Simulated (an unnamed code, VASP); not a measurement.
# Cross-check of MoSeS between VASP and the unnamed code

Aim: how closely do two programs agree when they are given the same cell, functional and k mesh? Of the first pair: The structure shown is the start of the unnamed-code relaxation below; VASP solves that cell, so the two are compared at the walk's first step.

Program: the unnamed code. Level of theory: plane waves, with VASP 6.6.1 beside it; PBE. Results are calculated unless marked as measured.

## 1. The starting structure

The cell holds 3 atoms: 1 Mo, 1 Se and 1 S. Its edges and angles: a = 3.188 Å, b = 3.188 Å, c = 30.127 Å, α = 90.0°, β = 90.0°, γ = 120.0°. Vacuum lies along c. The height across the vacuum is the one that the program set for its solve, not the one typed.

## 2. The unnamed code: relaxation, PBE

The unnamed code runs on its default PAW (the set named soft_2) files.

The two programs are compared at the cell with which this relaxation starts, whose forces are those of its first step.

File input.yaml:

```yaml
crystal:
  lattice:
    - [3.18768302, 0.0, 0.0]
    - [-1.59384151, 2.76061448, 0.0]
    - [0.0, 0.0, 19.22355968]
  atoms:
    - { symbol: Mo, position: [0.0, 0.0, 0.49562623] }
    - { symbol: Se, position: [0.33333333, 0.66666667, 0.58228409] }
    - { symbol: S, position: [0.33333333, 0.66666667, 0.41771591] }
  periodic: [true, true, false]
kpoints:
  mp_grid: { grid: [10, 10, 1] }
scf:
  occupations: { method: fermi_dirac, width: 0.05 }
hamiltonian:
  xc: pbe
  pseudopotentials: { kind: paw }
output:
  forces: true
  stress: true
relax:
  f_tol: 0.02
  max_steps: 50
  cell: {}
```

Launch:

```sh
$ dft run input.yaml --threads 4 --pin off --max-ram 8192MiB --backend cpu --events-out ev --progress --plain --runs-dir out
```

Numbers of over 12 decimals in the logs are rounded to 6 here.

The log of the run:

```text
Warning: crystal.periodic: the lattice vector that does not repeat stood 0.000° off the slab's normal, 19.224 Å along it as the deck builds it. The run solves the slab on a vector along the normal, 30.127 Å long, with every atom where it was (on the deck's vector they left 16.06 Å outside them, and the widest stretch free of ions among them is 1.67 Å). A fractional position that the run reports is one of the run's ce [...]
crystal.periodic: the lattice vector that does not repeat stood 0.000° off the slab's normal, 19.224 Å along it as the deck builds it. The run solves the slab on a vector along the normal, 30.127 Å long, with every atom where it was (on the deck's vector they left 16.06 Å outside them, and the widest stretch free of ions among them is 1.67 Å). A fractional position that the run reports is one of the run's cell, which [...]
Engine: dft, x86_64-unknown-linux-gnu
Pseudopotentials: kind: paw
Pseudopotential: Mo, paw, valence charge 14, recommended cutoff 420 eV (normal), Mo.paw
Pseudopotential: Se, paw, valence charge 16, recommended cutoff 420 eV (normal), Se.paw
Pseudopotential: S, paw, valence charge 6, recommended cutoff 420 eV (normal), S.paw
Functional definition: PBE
  parameter kappa = 0.804
  parameter beta = 0.066725
  exchange = pbe_x(kappa = kappa, mu = beta*pi^2/3)
  correlation = pbe_c(beta = beta)
Crystal: 3 atoms, lattice volume = 265.118 Å³
Basis set: ecut = 420 eV, 5249 PW (Γ), exchange–correlation on 48×48×432 points (8 copies of the dense FFT grid, shifted against one another)
Bands: 22, of which v1, the nominal top of the filled ones, is band 18 counted from 1 (17 counted from 0)
Symmetry: 6 space group operations
Space group: P3m1 (ITA 156), of the structure as read, at distance tolerance 6.4e-5 Å
k-points: 14 of 100 (time reversal used)
Non-local potential: Mo, projectors of the file, l = 0: 3, l = 1: 2, l = 2: 2, l = 3: 1
Non-local potential: Se, projectors of the file, l = 0: 2, l = 1: 2, l = 2: 3, l = 3: 1
Non-local potential: S, projectors of the file, l = 0: 2, l = 1: 2, l = 2: 2
PAW form: soft (Blöchl's): semilocal exchange-correlation on the pseudo side does not see the compensation charge
PAW one-centre angular grid: Mo, 590 points (default); XC on 64 Gauss nodes
PAW one-centre angular grid: Se, 590 points (default); XC on 64 Gauss nodes
PAW one-centre angular grid: S, 110 points (default); XC on 64 Gauss nodes
Initial density: superposition of atomic densities (neutral atoms: chi_scale 0, normalization atom), corrected by the library's trained network
Initial wavefunctions: pseudopotential atomic-orbital guess
Functional: x = pbe(κ = 0.804, μ = 0.219515), c = pbe(β = 0.066725)
SCF iter   1: F=—  HF=-11329.405854 eV  |F-HF|=—  |Δ(HF+E_count)|=         —  Δρ=3.08e-3  dr2=1.47e-1  ethr=1.77e-3  ⟨swp⟩=14.4  Hψ=2556  notcnv=0
[...]
SCF iter   8: F=—  HF=-11329.481057 eV  |F-HF|=—  |Δ(HF+E_count)|=   2.74e-7  Δρ=6.15e-6  dr2=3.41e-7  ethr=1.32e-8  ⟨swp⟩=2.2  Hψ=448  notcnv=0
SCF iter   9: F=-11329.481057 eV  HF=-11329.481057 eV  |F-HF|=1.41e-8  |Δ(HF+E_count)|=   3.52e-8  Δρ=1.10e-6  dr2=4.34e-9  ethr=8.33e-10  ⟨swp⟩=6.7  Hψ=1363  notcnv=0
SCF 2 converged in 9 iterations: F = -11329.481057 eV  dr2 = 4.34e-9
relax step   2: F+E_penalty+E_count = -11329.48105668 eV  Δ(F+E_penalty+E_count) = -7.895e-2 eV  max|allowed force component| = 5.905e-1 eV/Å  Δτ_max = 0.0663 Å  P = -0.609 N/m  Ω = 275.260 Å³  energy of the carried Pulay correction = -2.738e-4 eV  fix = [c, alpha, beta]  reactions: c -0.000 N/m  (9 SCF iters, dr2 threshold 3.00e-7 eV, accepted)
[...]
relax step   3: F+E_penalty+E_count = -11329.49287511 eV  Δ(F+E_penalty+E_count) = -1.182e-2 eV  max|allowed force component| = 9.055e-2 eV/Å  Δτ_max = 0.0357 Å  P = -0.415 N/m  Ω = 277.650 Å³  energy of the carried Pulay correction = -3.368e-4 eV  fix = [c, alpha, beta]  reactions: c -0.000 N/m  (8 SCF iters, dr2 threshold 3.00e-7 eV, accepted)
[...]
relax step   4: F+E_penalty+E_count = -11329.49409861 eV  Δ(F+E_penalty+E_count) = -1.223e-3 eV  max|allowed force component| = 5.665e-3 eV/Å  Δτ_max = 0.0069 Å  P = +0.041 N/m  Ω = 275.681 Å³  energy of the carried Pulay correction = -2.849e-4 eV  fix = [c, alpha, beta]  reactions: c +0.000 N/m  (6 SCF iters, dr2 threshold 3.00e-7 eV, accepted)
[...]
relax step   5: F+E_penalty+E_count = -11329.49436177 eV  Δ(F+E_penalty+E_count) = -2.632e-4 eV  max|allowed force component| = 5.560e-3 eV/Å  Δτ_max = 0.0000 Å  P = +0.040 N/m  Ω = 275.681 Å³  fix = [c, alpha, beta]  reactions: c +0.000 N/m  stress off target by 3.96e-2 N/m on what of the cell is left free  SCF on the basis re-selected at this cell (its energy is not comparable with the rows above)  (10 SCF iters)
basis re-selected at this cell: Δ(F+E_penalty+E_count) = -2.632e-4 eV, ΔP = -0.001 N/m vs the last step (what re-selecting the basis moved, of the pressure what is left beyond the Pulay correction that the steps carried, after the strain that the cell walked since its last selection, with what the two solves' SCF thresholds leave and, on support functions, any second-order correction that the steps lacked; it is no m [...]
SCF converged after 10 iterations
Free energy (F): -11329.494362 eV
Harris-Foulkes:  -11329.494362 eV  (|F-HF|=8.55e-11)
Internal energy: -11329.494362 eV  (E = F + TS)
E sigma→0 (E₀):  -11329.494362 eV
Entropy (-TS):   -0.000000 eV (-0.000 meV/atom)
Fermi energy:    -4.825953 eV
--- Per-component energies (eV) ---
  E_band       = -1096.949950
  E_kinetic    = 666.501446
  E_local      = -80946.957676  (includes V_loc(G=0)·N_el)
  E_nonlocal   = -424.519673
  E_hartree    = 39976.455097
  E_xc         = -385.138088
  E_vxc        = -415.081695  (∫ρ·V_xc dr)
  E_paw        = -5712.752332  (= ΣΔE_a)
  E_vpaw       = 70.198033  (= ΣTr[D̂ρ^β])
  E_aug_tail   = -0.000557  (compensation charges beyond the density's cutoff)
  E_ewald      = 35496.917422
  E_smearing   = -0.000000  (= −TS)
  E_closure    = -0.000000  (closes the sum)
  Σ components = -11329.494362   (vs F -11329.494362, Δ=0.00e0)
--- Forces (eV/Å), atoms counted from 1 ---
  atom   1  Mo     0.00000000     0.00000000     0.00305061
  atom   2  Se     0.00000000    -0.00000000     0.00250864
  atom   3  S     -0.00000000    -0.00000000    -0.00555993
  max |Σ_I F_I| component: 6.73e-7 eV/Å
--- 2D stress c σ (N/m, compression-positive) ---
        0.039595       0.000000      -0.000000
        0.000000       0.039595       0.000000
       -0.000000       0.000000       0.000000
  P = ½ c Tr σ = 0.0396 N/m
--- Relaxed structure (4 steps of the walk, 4 accepted, 1 SCFs on fresh bases) ---
  F+E_penalty+E_count = -11329.49436177 eV   max|allowed force component| = 5.560e-3 eV/Å   (the final SCF, on the basis selected at the relaxed cell)
  cell:  # Å, volume = 275.6807 Å³
    - [3.250564, 0, 0]
    - [-1.625282, 2.815071, 0]
    - [0, 0, 30.127172]
  atoms:
    - { symbol: Mo, position: [0, 4.934324549294138e-17, 0.316162] }
    - { symbol: Se, position: [0.333333, 0.666667, 0.372723] }
    - { symbol: S, position: [0.333333, 0.666667, 0.265445] }
```

It took 6.1 s on 4 threads of Intel Xeon 6975P-C (Granite Rapids), shared host; peak memory 0.75 GiB.

## 3. VASP: single point, PBE, start cell, pair 1

The same cell, functional, mesh and smearing now go to VASP, with its own data sets.

Lines of VASP's logs that name or quote its potential files are left out.

File INCAR:

```
SYSTEM = MoSeS
PREC = Accurate
ENCUT = 400
EDIFF = 1E-06
NELM = 120
ISMEAR = -1
SIGMA = 0.05
LREAL = .FALSE.
ALGO = Normal
GGA = PE
NBANDS = 19
LASPH = .TRUE.
LORBIT = 11
LWAVE = .FALSE.
LCHARG = .FALSE.
ISIF = 2
LDIPOL = .TRUE.
IDIPOL = 3
DIPOL = 0.5 0.5 0.318
LVHAR = .TRUE.
GGA_COMPAT = .FALSE.
EFERMI = MIDGAP
NELMDL = -8
KPAR = 2
```

File POSCAR:

```
MoSeS
1.0
    3.1876830000      0.0000000000      0.0000000000
   -1.5938420000      2.7606140000      0.0000000000
    0.0000000000      0.0000000000     30.1271720000
Mo Se S
1 1 1
Direct
    0.0000000000      0.0000000000      0.3162493977
    0.3333335586      0.6666669082      0.3715440998
    0.3333335586      0.6666669082      0.2665363679
```

File KPOINTS:

```
Automatic mesh
0
Gamma
10 10 1
0 0 0
```

PAW data sets: Mo_sv, Se and S (PBE family, release 64).

Launch:

```sh
$ mpirun -np 2 vasp_std
```

The log of the run:

```text
[banner, memory and clock lines left out]
running    2 mpi-ranks, on    1 nodes
 distrk:  each k-point on    1 cores,    2 groups
 distr:  one band on    1 cores,    1 groups

 POSCAR found type information on POSCAR MoSeS
 POSCAR found :  3 types and       3 ions
 LDA part: xc-table for (Slater+PW92), standard interpolation
 POSCAR, INCAR and KPOINTS ok, starting setup
 FFT: planning ... GRIDC
 FFT: planning ... GRID_SOFT
 FFT: planning ... GRID
 WAVECAR not read
 entering main loop
       N       E                     dE             d eps       ncg     rms          rms(c)
DAV:   1     0.133208165217E+03    0.13321E+03   -0.11750E+04   756   0.835E+02
DAV:   2    -0.111400610101E+02   -0.14435E+03   -0.14166E+03   779   0.197E+02
DAV:   3    -0.218645016748E+02   -0.10724E+02   -0.10683E+02   722   0.503E+01
DAV:   4    -0.219803054383E+02   -0.11580E+00   -0.11505E+00   713   0.571E+00
DAV:   5    -0.219826618393E+02   -0.23564E-02   -0.23559E-02   696   0.778E-01
DAV:   6    -0.219827358005E+02   -0.73961E-04   -0.73960E-04   681   0.128E-01
DAV:   7    -0.219827393036E+02   -0.35031E-05   -0.35029E-05   732   0.247E-02
DAV:   8    -0.219827394653E+02   -0.16176E-06   -0.16164E-06   673   0.495E-03    0.231E+01
DAV:   9    -0.210949346412E+02    0.88780E+00   -0.79982E+00   590   0.181E+01    0.786E+00
DAV:  10    -0.209800343287E+02    0.11490E+00   -0.42609E+00   574   0.118E+01    0.572E+00
DAV:  11    -0.208007765349E+02    0.17926E+00   -0.10563E+00   565   0.623E+00    0.131E+00
DAV:  12    -0.207976037733E+02    0.31728E-02   -0.47167E-02   638   0.140E+00    0.692E-01
DAV:  13    -0.207950898106E+02    0.25140E-02   -0.10234E-02   621   0.727E-01    0.214E-01
DAV:  14    -0.207947859834E+02    0.30383E-03   -0.19432E-03   680   0.256E-01    0.744E-02
[...]
DAV:  20    -0.207950556922E+02   -0.80670E-04   -0.63294E-06   568   0.106E-02    0.345E-03
DAV:  21    -0.207950826599E+02   -0.26968E-04   -0.77203E-07   570   0.368E-03    0.135E-03
DAV:  22    -0.207951084339E+02   -0.25774E-04   -0.12671E-06   563   0.341E-03    0.141E-03
DAV:  23    -0.207951148535E+02   -0.64196E-05   -0.13834E-07   505   0.126E-03    0.790E-04
DAV:  24    -0.207951208302E+02   -0.59767E-05   -0.14252E-07   452   0.113E-03    0.351E-04
DAV:  25    -0.207951244924E+02   -0.36622E-05   -0.98924E-08   457   0.864E-04    0.246E-04
DAV:  26    -0.207951262349E+02   -0.17425E-05   -0.37669E-08   419   0.498E-04    0.210E-04
DAV:  27    -0.207951269451E+02   -0.71017E-06   -0.88137E-09   361   0.295E-04
   1 F= -.20795127E+02 E0= -.20795127E+02  d E =-.251981E-08
```

(Continued in part 2 of 2.)

[Lines on the potential files, build, host, timing and source positions are cut from VASP's logs without a mark.]

[Logs are printed without paths, hosts, clocks, repeated set-up lines and the standing remarks that a program may print on its own settings, such as how far it seeks lower states.]

[Hosts, paths, dates, database ids (printed as entryN), source tags and the programs' standing remarks are cut or masked in the printed files.]

[VASP runs that did not converge can be left out without a line of their own.]
